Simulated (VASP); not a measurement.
# SrIr2: how cutoff and mesh change the relaxed cell, part 2 of 2

How far does the relaxed cell of SrIr2 depend on cutoff and k mesh? The starting structure is a cell with measured lattice constants from the literature and the atomic positions of a computed structure of the Materials Project. The first relaxation on each setting starts from this cell expanded by 3 % in volume.

VASP 6.6.1.

Results so far: reference 18.63 Å³ an atom; a cutoff of 230 eV 18.61 Å³ an atom; a 5×5×5 mesh 18.64 Å³ an atom.

### 5. Relaxation with a cutoff of 600 eV

Level of this step: PBEsol; plane waves and PAW (Ir, Sr_sv) (VASP).

Against step 2 the input has ENCUT = 600. This run starts from the cell of an earlier relaxation, which isn't shown; the restart sets up the plane waves anew.

INCAR reads:

```
SYSTEM = SrIr2
PREC = Accurate
ENCUT = 600
EDIFF = 1E-06
NELM = 100
ISMEAR = 1
SIGMA = 0.15
LREAL = .FALSE.
ALGO = Normal
GGA = PS
NBANDS = 34
LASPH = .TRUE.
LORBIT = 11
LWAVE = .FALSE.
LCHARG = .FALSE.
KPAR = 8
IBRION = 2
NSW = 50
ISIF = 3
EDIFFG = -0.006
```

POSCAR reads:

```
SrIr2
1.0
    0.0000000000      3.8241437889      3.8241437889
    3.8241437889      0.0000000000      3.8241437889
    3.8241437889      3.8241437889      0.0000000000
Ir Sr
4 2
Direct
    0.1250000000      0.1250000000      0.1250000000
    0.6250000000      0.1250000000      0.1250000000
    0.1250000000      0.1250000000      0.6250000000
    0.1250000000      0.6250000000      0.1250000000
    0.5000000000      0.5000000000      0.5000000000
    0.7500000000      0.7500000000      0.7500000000
```

KPOINTS reads:

```
Automatic mesh
0
Gamma
8 8 8
0 0 0
```

The projector-augmented-wave data sets are Ir and Sr_sv (PBE family, release 64).

Launch:

```
$ mpirun -np 8 vasp_std
```

What it wrote:

```text
[... set-up lines as in an earlier step ...]
 entering main loop
       N       E                     dE             d eps       ncg     rms          rms(c)
DAV:   1     0.624777031921E+03    0.62478E+03   -0.27838E+04  1972   0.179E+03
DAV:   2     0.151200330977E+02   -0.60966E+03   -0.59574E+03  1982   0.510E+02
DAV:   3    -0.433381404734E+02   -0.58458E+02   -0.56436E+02  2814   0.139E+02
DAV:   4    -0.483735039365E+02   -0.50354E+01   -0.49905E+01  3384   0.351E+01
[...]
DAV:  11    -0.443394232770E+02   -0.53894E-04   -0.42132E-04  3070   0.118E-01    0.869E-02
DAV:  12    -0.443394172615E+02    0.60155E-05   -0.10979E-04  2764   0.540E-02    0.162E-02
DAV:  13    -0.443394171801E+02    0.81402E-07   -0.53078E-06  2328   0.157E-02
   1 F= -.44339417E+02 E0= -.44337013E+02  d E =-.443394E+02
[...]
reached required accuracy - stopping structural energy minimisation
```

It took 35 s on 8 MPI ranks of Intel Xeon Platinum 8259CL at 2.50GHz (Skylake/Cascade Lake), shared host; peak memory 3.1 GiB.

OUTCAR, selected parts (step 5):

```text
  Total        0.0109846      0.0109846      0.0109846      0.0000000      0.0000000      0.0000000
  in kB        0.1573484      0.1573484      0.1573484      0.0000000      0.0000000      0.0000000
  external PRESSURE =       0.1573484 kB  Pullay stress =       0.0000000 kB

 POSITION                                       TOTAL-FORCE (eV/Angst)
 -----------------------------------------------------------------------------------
      0.95604      0.95604      0.95604         0.000000      0.000000      0.000000
      0.95604      2.86811      2.86811         0.000000      0.000000      0.000000
      2.86811      2.86811      0.95604         0.000000      0.000000      0.000000
      2.86811      0.95604      2.86811         0.000000      0.000000      0.000000
      3.82414      3.82414      3.82414        -0.000000     -0.000000     -0.000000
      5.73622      5.73622      5.73622         0.000000      0.000000      0.000000
 -----------------------------------------------------------------------------------
    total drift:                                0.000000      0.000000      0.000000

  FREE ENERGIE OF THE ION-ELECTRON SYSTEM (eV)
  ---------------------------------------------------
  free  energy   TOTEN  =       -44.3394171801 eV

  energy  without entropy=      -44.3322057194  energy(sigma->0) =      -44.33701336

[... 2 parts as in an earlier step ...]

[... 2 further parts left out ...]
[key lines of the parts left out:]
E-fermi :   6.0622
```

With a cutoff of 600 eV the cell ends at 18.642 Å³ an atom, +0.04 % from the reference; the bulk modulus is 167.7 GPa against 168.0 GPa.

### 6. Relaxation with a 12×12×12 mesh

Against step 2 the input has a 12×12×12 mesh. This run starts from the cell of an earlier relaxation, which isn't shown; the restart sets up the plane waves anew.

INCAR, as its differences from that of step 5:

```diff
@@ -2,3 +2,3 @@
 PREC = Accurate
-ENCUT = 600
+ENCUT = 450
 EDIFF = 1E-06
```

POSCAR, as its differences from that of step 5:

```diff
@@ -2,5 +2,5 @@
 1.0
-    0.0000000000      3.8241437889      3.8241437889
-    3.8241437889      0.0000000000      3.8241437889
-    3.8241437889      3.8241437889      0.0000000000
+    0.0000000000      3.8236723527      3.8236723527
+    3.8236723527      0.0000000000      3.8236723527
+    3.8236723527      3.8236723527      0.0000000000
 Ir Sr
```

KPOINTS reads:

```
Automatic mesh
0
Gamma
12 12 12
0 0 0
```

Launch:

```
$ mpirun -np 8 vasp_std
```

What it wrote:

```text
[... set-up lines as in an earlier step ...]
 entering main loop
       N       E                     dE             d eps       ncg     rms          rms(c)
DAV:   1     0.514921969419E+03    0.51492E+03   -0.23741E+04  4896   0.143E+03
DAV:   2     0.352871848112E+01   -0.51139E+03   -0.49872E+03  4916   0.462E+02
DAV:   3    -0.450749614336E+02   -0.48604E+02   -0.47131E+02  7504   0.118E+02
DAV:   4    -0.484152598077E+02   -0.33403E+01   -0.33164E+01  7880   0.289E+01
[...]
DAV:  11    -0.443362872451E+02   -0.53947E-04   -0.42661E-04  7530   0.116E-01    0.841E-02
DAV:  12    -0.443362837515E+02    0.34936E-05   -0.95574E-05  6872   0.489E-02    0.185E-02
DAV:  13    -0.443362837484E+02    0.31196E-08   -0.47199E-06  5690   0.143E-02
   1 F= -.44336284E+02 E0= -.44333797E+02  d E =-.443363E+02
[...]
reached required accuracy - stopping structural energy minimisation
```

Run time: 36 s. Hardware: 8 MPI ranks; peak memory 3 GiB; 4.7 min of CPU time.

Parts of OUTCAR (step 6):

```text
  Total        0.0026690      0.0026690      0.0026690      0.0000000      0.0000000      0.0000000
  in kB        0.0382467      0.0382467      0.0382467      0.0000000      0.0000000      0.0000000
  external PRESSURE =       0.0382467 kB  Pullay stress =       0.0000000 kB

 POSITION                                       TOTAL-FORCE (eV/Angst)
 -----------------------------------------------------------------------------------
      0.95592      0.95592      0.95592        -0.000000     -0.000000      0.000000
      0.95592      2.86775      2.86775        -0.000000     -0.000000      0.000000
      2.86775      2.86775      0.95592        -0.000000     -0.000000      0.000000
      2.86775      0.95592      2.86775        -0.000000     -0.000000      0.000000
      3.82367      3.82367      3.82367         0.000000      0.000000      0.000000
      5.73551      5.73551      5.73551        -0.000000      0.000000     -0.000000
 -----------------------------------------------------------------------------------
    total drift:                               -0.000000     -0.000000      0.000000

  FREE ENERGIE OF THE ION-ELECTRON SYSTEM (eV)
  ---------------------------------------------------
  free  energy   TOTEN  =       -44.3362837484 eV

  energy  without entropy=      -44.3288232505  energy(sigma->0) =      -44.33379692

[... 1 part as in an earlier step ...]

[... 3 further parts left out ...]
[key lines of the parts left out:]
E-fermi :   6.0624
```

With a 12×12×12 mesh the cell ends at 18.635 Å³ an atom, +0.00 % from the reference; the bulk modulus is 167.9 GPa against 168.0 GPa.

### 7. All runs side by side

| run | volume (Å³/atom) | change (%) | bulk modulus (GPa) | pressure left (GPa) | core minutes |
| --- | --- | --- | --- | --- | --- |
| reference | 18.635 | - | 168.0 | 0.01 | 32.4 |
| a cutoff of 230 eV | 18.606 | -0.15 | 169.4 | 0.04 | 9.49 |
| a 5×5×5 mesh | 18.643 | 0.05 | 168.0 | 0.0 | 13.1 |
| a cutoff of 600 eV | 18.642 | 0.04 | 167.7 | 0.02 | 32.7 |
| a 12×12×12 mesh | 18.635 | 0.0 | 167.9 | 0.0 | 38.5 |

Core minutes are wall time times ranks, summed over the relaxations behind a row (those for a bulk modulus apart), on shared hosts.

### 8. Outcome

| Item | Value |
| --- | --- |
| volume of the reference | 18.63 Å³/atom |
| volume against the reference, a cutoff of 230 eV | -0.15 % |
| volume against the reference, a 5×5×5 mesh | +0.05 % |
| volume against the reference, a cutoff of 600 eV | +0.04 % |
| volume against the reference, a 12×12×12 mesh | +0.00 % |

**Reading.** The volume moves most with a cutoff of 230 eV: -0.15 % against the reference (450 eV, 8×8×8 mesh). On finer settings it changes by +0.04 % with a cutoff of 600 eV and +0.00 % with a 12×12×12 mesh. The relaxations stop with up to 0.04 GPa left, which at the bulk modulus found here is 0.02 % of the volume. A cell that shrinks at the lower cutoff is the usual mark of Pulay stress, the error that a plane-wave basis makes when it is kept while the volume changes. The bulk modulus stays within 2 %. Further runs on this material are not shown.

[Lines on the potential files, build, host, timing and source positions are cut from VASP's logs without a mark.]

[Logs are printed without paths, hosts, clocks, repeated set-up lines and the standing remarks that a program may print on its own settings, such as how far it seeks lower states.]

[Hosts, paths, dates, database ids (printed as entryN), source tags and the programs' standing remarks are cut or masked in the printed files.]
